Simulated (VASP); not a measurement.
# LaTeCl (P4/nmm) in VASP: single point with PBEsol

Aim: the single point of LaTeCl with PBEsol.

All numbers are computed with VASP 6.6.1; they aren't measurements. Logs are shortened: lines on timing, memory, paths and dates and some standing lists are left out, and cuts for length are marked.

**1. Starting point**

The structure is tetragonal, space group P4/nmm (No. 129). The conventional cell has a = 4.555 Å, b = 4.555 Å, c = 8.320 Å, α = 90.00°, β = 90.00°, γ = 90.00°. Around La (site symmetry 4mm) lie 4 Cl at 3.03 Å and 5 Te at 3.30 to 3.37 Å. Te (site symmetry 4mm) has 5 La at 3.30 to 3.37 Å and 4 Cl at 3.78 Å as nearest neighbours. Cl (site symmetry -4m2) is surrounded by 4 La at 3.03 Å and 4 Cl at 3.22 Å.

The cell comes from a database or a generator and needn't be the stable form of this composition.

**2. Single point, PBEsol**

File INCAR:

```
SYSTEM = LaTeCl
ALGO = Normal
EDIFF = 1E-6
ENCUT = 520
GGA = PS
ISIF = 2
ISMEAR = 0
LASPH = .TRUE.
LCHARG = .FALSE.
LREAL = .FALSE.
LWAVE = .FALSE.
NBANDS = 33
NELM = 100
PREC = Accurate
SIGMA = 0.01
```

File KPOINTS:

```
k-points
0
G
  4 4 3
  0 0 0
```

File POSCAR:

```
LaTeCl
1.0
    4.5552100000      0.0000000000      0.0000000000
    0.0000000000      4.5552100000      0.0000000000
    0.0000000000      0.0000000000      8.3201100000
La Te Cl
2 2 2
Direct
    0.0000000000      0.5000000000      0.7591000000
    0.5000000000      0.0000000000      0.2409000000
    0.0000000000      0.5000000000      0.3619300000
    0.5000000000      0.0000000000      0.6380700000
    0.0000000000      0.0000000000      0.0000000000
    0.5000000000      0.5000000000      0.0000000000
```

Potentials or basis: VASP PAW PBE potentials, release 64 (La, Te, Cl).

On the command line:

```bash
> cat potpaw_PBE.64/La/POTCAR potpaw_PBE.64/Te/POTCAR potpaw_PBE.64/Cl/POTCAR > POTCAR
> mpirun -np 1 vasp_std > vasp.out
```

OUTCAR:

```text
SYSTEM = LaTeCl
   EDIFF = 1E-6
   ENCUT = 520
   GGA = PS
   ISIF = 2
   ISMEAR = 0
   LASPH = .TRUE.
   LREAL = .FALSE.
   NELM = 100
   PREC = Accurate

 ion  position               nearest neighbor table
   1  0.000  0.500  0.759-   5 3.03   6 3.03   5 3.03   6 3.03   3 3.30   4 3.37   4 3.37   4 3.37
                             4 3.37
   2  0.500  0.000  0.241-   5 3.03   6 3.03   6 3.03   5 3.03   4 3.30   3 3.37   3 3.37   3 3.37
                             3 3.37
   3  0.000  0.500  0.362-   1 3.30   2 3.37   2 3.37   2 3.37   2 3.37
   4  0.500  0.000  0.638-   2 3.30   1 3.37   1 3.37   1 3.37   1 3.37
   5  0.000  0.000  0.000-   1 3.03   2 3.03   1 3.03   2 3.03
   6  0.500  0.500  0.000-   1 3.03   2 3.03   2 3.03   1 3.03

  LATTYP: Found a simple tetragonal cell.
 ALAT       =     4.5552100000
 C/A-ratio  =     1.8265041568

  Lattice vectors:

 A1 = (   4.5552100000,   0.0000000000,   0.0000000000)
 A2 = (   0.0000000000,   4.5552100000,   0.0000000000)
 A3 = (   0.0000000000,   0.0000000000,   8.3201100000)

Analysis of symmetry for initial positions (statically):
=====================================================================
 Subroutine PRICEL returns:
 Original cell was already a primitive cell.

 Routine SETGRP: Setting up the symmetry group for a
 simple tetragonal supercell.

 Subroutine GETGRP returns: Found 16 space group operations
 (whereof  8 operations were pure point group operations)
 out of a pool of 16 trial point group operations.

The static configuration has the point symmetry D_2d.
 The point group associated with its full space group is D_4h.

Analysis of symmetry for dynamics (positions and initial velocities):
=====================================================================
 Subroutine PRICEL returns:
 Original cell was already a primitive cell.

 Routine SETGRP: Setting up the symmetry group for a
 simple tetragonal supercell.

 Subroutine GETGRP returns: Found 16 space group operations
 (whereof  8 operations were pure point group operations)
 out of a pool of 16 trial point group operations.

The dynamic configuration has the point symmetry D_2d.
 The point group associated with its full space group is D_4h.

 Subroutine INISYM returns: Found 16 space group operations
 (whereof  8 operations are pure point group operations),
 and found     1 'primitive' translations

----------------------------------------------------------------------------------------

                                     Primitive cell

  volume of cell :     172.6418

  direct lattice vectors                    reciprocal lattice vectors
     4.555210000  0.000000000  0.000000000     0.219528847  0.000000000  0.000000000
     0.000000000  4.555210000  0.000000000     0.000000000  0.219528847  0.000000000
     0.000000000  0.000000000  8.320110000     0.000000000  0.000000000  0.120190719

  length of vectors
     4.555210000  4.555210000  8.320110000     0.219528847  0.219528847  0.120190719

  position of ions in fractional coordinates (direct lattice)
     0.000000000  0.500000000  0.759100000
     0.500000000  0.000000000  0.240900000
     0.000000000  0.500000000  0.361930000
     0.500000000  0.000000000  0.638070000
     0.000000000  0.000000000  0.000000000
     0.500000000  0.500000000  0.000000000

  ion indices of the primitive-cell ions
   primitive index   ion index
                 1           1
                 2           2
                 3           3
                 4           4
                 5           5
                 6           6

----------------------------------------------------------------------------------------

 KPOINTS: k-points

Automatic generation of k-mesh.
 Grid dimensions read from file:
 generate k-points for:    4    4    3

 Generating k-lattice:

  Cartesian coordinates                     Fractional coordinates (reciprocal lattice)
     0.054882212  0.000000000  0.000000000     0.250000000  0.000000000  0.000000000
     0.000000000  0.054882212  0.000000000     0.000000000  0.250000000  0.000000000
     0.000000000  0.000000000  0.040063573     0.000000000  0.000000000  0.333333333

  Length of vectors
     0.054882212  0.054882212  0.040063573

  Shift w.r.t. Gamma in fractional coordinates (k-lattice)
     0.000000000  0.000000000  0.000000000

 Subroutine IBZKPT returns following result:
 ===========================================

 Found     12 irreducible k-points:

 Following reciprocal coordinates:
            Coordinates               Weight
  0.000000  0.000000  0.000000      1.000000
  0.250000  0.000000  0.000000      4.000000
  0.500000  0.000000  0.000000      2.000000
  0.250000  0.250000  0.000000      4.000000
  0.500000  0.250000  0.000000      4.000000
  0.500000  0.500000  0.000000      1.000000
  0.000000  0.000000  0.333333      2.000000
  0.250000  0.000000  0.333333      8.000000
  0.500000  0.000000  0.333333      4.000000
  0.250000  0.250000  0.333333      8.000000
  0.500000  0.250000  0.333333      8.000000
  0.500000  0.500000  0.333333      2.000000
   k-points           NKPTS =     12   k-points in BZ     NKDIM =     12   number of bands    NBANDS=     33
   number of dos      NEDOS =    301   number of ions     NIONS =      6
   total plane-waves  NPLWV =  82944
   dimension x,y,z NGX =    36 NGY =   36 NGZ =   64
   dimension x,y,z NGXF=    72 NGYF=   72 NGZF=  128
   ions per type =               2   2   2
   NGX,Y,Z   is equivalent  to a cutoff of  13.14, 13.14, 12.79 a.u.
   NGXF,Y,Z  is equivalent  to a cutoff of  26.28, 26.28, 25.58 a.u.
 SYSTEM =  LaTeCl
   PREC   = accura    normal or accurate (medium, high low for compatibility)
   ISTART =      0    job   : 0-new  1-cont  2-samecut
   ICHARG =      2    charge: 1-file 2-atom 10-const
   ISPIN  =      1    spin polarized calculation?
   LNONCOLLINEAR =      F non collinear calculations
   LSORBIT =      F    spin-orbit coupling
   LASPH  =      T    aspherical Exc in radial PAW
   ENCUT  =  520.0 eV  38.22 Ry    6.18 a.u.   8.47  8.47 15.47*2*pi/ulx,y,z
   NELM   =    100;   NELMIN=  2; NELMDL= -5     # of ELM steps
   EDIFF  = 0.1E-05   stopping-criterion for ELM
   LREAL  =      F    real-space projection
   EDIFFG = 0.1E-04   stopping-criterion for IOM
   NSW    =      0    number of steps for IOM
   IBRION =     -1    ionic relax: 0-MD 1-quasi-New 2-CG
   NFREE  =      0    steps in history (QN), initial steepest desc. (CG)
   ISIF   =      2    stress and relaxation
   ISYM   =      2    0-nonsym 1-usesym 2-fastsym
   POTIM  = 0.5000    time-step for ionic-motion
   TEBEG  =    0.0;   TEEND  =   0.0 temperature during run
   PSTRESS=    0.0 pullay stress
   NELECT =      48.0000    total number of electrons
   NUPDOWN=      -1.0000    fix difference up-down
   EMIN   =  10.00;   EMAX   =-10.00  energy-range for DOS
   EFERMI =   0.00;   METHOD = LEGACY
   ISMEAR =     0;   SIGMA  =   0.01  broadening in eV -4-tet -1-fermi 0-gaus
   EFERMI_NEDOS =   21; number of points for ismear=-14 and -15
   IALGO  =     38    algorithm
   IMIX   =      4    mixing-type and parameters
     AMIX     =   0.40;   BMIX     =  1.00
     AMIX_MAG =   1.60;   BMIX_MAG =  1.00
  volume/ion in A,a.u.               =      28.77       194.17
  Fermi-wavevector in a.u.,A,eV,Ry     =   1.068497  2.019166 15.533577  1.141686
  Thomas-Fermi vector in A             =   2.204147
   LORBIT       =      0    0 simple, 1 ext, 2 COOP (PROOUT), +10 PAW based schemes
   GGA     = PS    functional components
   LHFCALC =     F    Hartree Fock is set to
   AEXX    =    0.0000 exact exchange contribution
   IVDW    =     0    specifies the selected vdW correction
   LEPSILON=     F    determine dielectric tensor
   LRPA    =     F    only Hartree local field effects (RPA)
 non-spin polarized calculation
 Gauss-broadening in eV      SIGMA  =   0.01
  energy-cutoff  :      520.00
  volume of cell :      172.64
 maximum number of plane-waves:      4672
 NGX is ok and might be reduce to    36
   NGX = 17   NGY = 17   NGZ = 31

 number of electron      48.0000004 magnetization

 Free energy of the ion-electron system (eV)
  ---------------------------------------------------
  ext. energy  EPLUGINS =         0.00000000
  ---------------------------------------------------
  free energy    TOTEN  =       -33.61732867 eV

  energy without entropy =      -33.61732867  energy(sigma->0) =      -33.61732867

 E-fermi :   6.4643     XC(G=0):  -9.7314

 val. band max:        6.3430595831   @ k =   0.0000   0.0000   0.0000
 cond. band min:       6.9266290049   @ k =   0.0000   0.0000   0.0000
 fundamental gap:      0.5835694218
 Fermi energy:         6.4643365827

 k-point     1 :       0.0000    0.0000    0.0000
  band No.  band energies     occupation
      1     -26.3816      2.00000
      2     -26.3750      2.00000
      3     -10.9091      2.00000
      4     -10.0574      2.00000
      5     -10.0427      2.00000
      6     -10.0427      2.00000
[... 25 lines left out ...]
     32       8.4495      0.00000
     33       8.5027      0.00000

 k-point     2 :       0.2500    0.0000    0.0000
  band No.  band energies     occupation
      1     -26.3771      2.00000
      2     -26.3724      2.00000
      3     -10.8096      2.00000
      4     -10.2802      2.00000
      5     -10.1353      2.00000
      6     -10.0726      2.00000
[... 25 lines left out ...]
     32       8.4607      0.00000
     33       8.5210      0.00000

 k-point     3 :       0.5000    0.0000    0.0000
  band No.  band energies     occupation
      1     -26.3711      2.00000
      2     -26.3711      2.00000
      3     -10.6012      2.00000
      4     -10.6012      2.00000
      5     -10.1582      2.00000
      6     -10.1582      2.00000
[... 25 lines left out ...]
     32       8.4869      0.00000
     33       8.5094      0.00000

 k-point     4 :       0.2500    0.2500    0.0000
  band No.  band energies     occupation
      1     -26.3728      2.00000
      2     -26.3695      2.00000
      3     -10.7417      2.00000
      4     -10.3631      2.00000
      5     -10.1342      2.00000
      6     -10.1201      2.00000
[... 25 lines left out ...]
     32       8.4673      0.00000
     33       8.5202      0.00000

 k-point     5 :       0.5000    0.2500    0.0000
  band No.  band energies     occupation
      1     -26.3676      2.00000
      2     -26.3676      2.00000
      3     -10.6007      2.00000
      4     -10.6007      2.00000
      5     -10.1351      2.00000
      6     -10.1351      2.00000
[... 25 lines left out ...]
     32       8.4662      0.00000
     33       8.5012      0.00000

 k-point     6 :       0.5000    0.5000    0.0000
  band No.  band energies     occupation
      1     -26.3641      2.00000
      2     -26.3641      2.00000
      3     -10.6263      2.00000
      4     -10.6263      2.00000
      5     -10.1541      2.00000
      6     -10.1541      2.00000
[... 25 lines left out ...]
     32       8.4653      0.00000
     33       8.4884      0.00000

 k-point     7 :       0.0000    0.0000    0.3333
  band No.  band energies     occupation
      1     -26.3804      2.00000
      2     -26.3763      2.00000
      3     -10.8897      2.00000
      4     -10.1138      2.00000
      5     -10.0370      2.00000
      6     -10.0370      2.00000
[... 25 lines left out ...]
     32       8.4028      0.00000
     33       8.5268      0.00000

 k-point     8 :       0.2500    0.0000    0.3333
  band No.  band energies     occupation
      1     -26.3762      2.00000
      2     -26.3733      2.00000
      3     -10.8098      2.00000
      4     -10.2972      2.00000
      5     -10.1200      2.00000
      6     -10.0734      2.00000
[... 25 lines left out ...]
     32       8.4445      0.00000
     33       8.5171      0.00000

 k-point     9 :       0.5000    0.0000    0.3333
  band No.  band energies     occupation
      1     -26.3711      2.00000
      2     -26.3711      2.00000
      3     -10.6269      2.00000
      4     -10.6269      2.00000
      5     -10.1170      2.00000
      6     -10.1170      2.00000
[... 25 lines left out ...]
     32       8.5019      0.00000
     33       8.5109      0.00000

 k-point    10 :       0.2500    0.2500    0.3333
  band No.  band energies     occupation
      1     -26.3722      2.00000
      2     -26.3701      2.00000
      3     -10.7501      2.00000
      4     -10.3568      2.00000
      5     -10.1516      2.00000
      6     -10.0921      2.00000
[... 25 lines left out ...]
     32       8.4794      0.00000
     33       8.5109      0.00000

 k-point    11 :       0.5000    0.2500    0.3333
  band No.  band energies     occupation
      1     -26.3676      2.00000
      2     -26.3676      2.00000
      3     -10.6098      2.00000
      4     -10.6098      2.00000
      5     -10.1245      2.00000
      6     -10.1245      2.00000
[... 25 lines left out ...]
     32       8.4731      0.00000
     33       8.5072      0.00000

 k-point    12 :       0.5000    0.5000    0.3333
  band No.  band energies     occupation
      1     -26.3641      2.00000
      2     -26.3641      2.00000
      3     -10.6198      2.00000
      4     -10.6198      2.00000
      5     -10.1644      2.00000
      6     -10.1644      2.00000
[... 25 lines left out ...]
     32       8.4325      0.00000
     33       8.4954      0.00000

------------------------ aborting loop because EDIFF is reached ----------------------------------------

  FORCE on cell =-STRESS in cart. coord.  units (eV):
  Direction    XX          YY          ZZ          XY          YZ          ZX
  --------------------------------------------------------------------------------------
  -------------------------------------------------------------------------------------
  Total       -2.9183532     -2.9183532     -2.9826830      0.0000000      0.0000000      0.0000000
  in kB      -27.0833611    -27.0833611    -27.6803645      0.0000000      0.0000000      0.0000000
  external PRESSURE =     -27.2823623 kB  Pullay stress =       0.0000000 kB

 VOLUME and BASIS-vectors are now :
 -----------------------------------------------------------------------------
  energy-cutoff  :      520.00
  volume of cell :      172.64
      direct lattice vectors                 reciprocal lattice vectors
     4.555210000  0.000000000  0.000000000     0.219528847  0.000000000  0.000000000
     0.000000000  4.555210000  0.000000000     0.000000000  0.219528847  0.000000000
     0.000000000  0.000000000  8.320110000     0.000000000  0.000000000  0.120190719

 POSITION                                       TOTAL-FORCE (eV/Angst)
 -----------------------------------------------------------------------------------
      0.00000      2.27760      6.31580         0.000000      0.000000      0.088725
      2.27760      0.00000      2.00431        -0.000000     -0.000000     -0.088725
      0.00000      2.27760      3.01130        -0.000000      0.000000      0.016943
      2.27760      0.00000      5.30881         0.000000      0.000000     -0.016943
      0.00000      0.00000      0.00000        -0.000000      0.000000      0.000000
      2.27760      2.27760      0.00000         0.000000     -0.000000      0.000000
 -----------------------------------------------------------------------------------
    total drift:                                0.000000      0.000000      0.000000

  FREE ENERGIE OF THE ION-ELECTRON SYSTEM (eV)
  ---------------------------------------------------
  free  energy   TOTEN  =       -33.6173286654 eV

  energy  without entropy=      -33.6173286654  energy(sigma->0) =      -33.61732867
```

Wall time 2.6 min (1 thread of Intel Xeon 8259CL, shared host); peak memory 0.31 GiB.

Results:

```yaml
Free_energy: -33.6173 eV
Pressure: -2.7 GPa
Largest_force: 0.089 eV/Å
Band_gap_on_the_k_mesh: 0.58 eV, direct
```

Forces in eV/Å, atoms in the order of the input:
```
La   0.000  0.000  0.089
La   0.000  0.000 -0.089
Te   0.000  0.000  0.017
Te   0.000  0.000 -0.017
Cl   0.000  0.000  0.000
Cl   0.000  0.000  0.000
```

Caveat: the PAW data sets were made with another functional, which shifts forces and pressure a little; spin-orbit coupling is left out, which moves the levels of the heavy elements; an odd mesh through Γ misses points on the zone boundary, where band edges often lie.
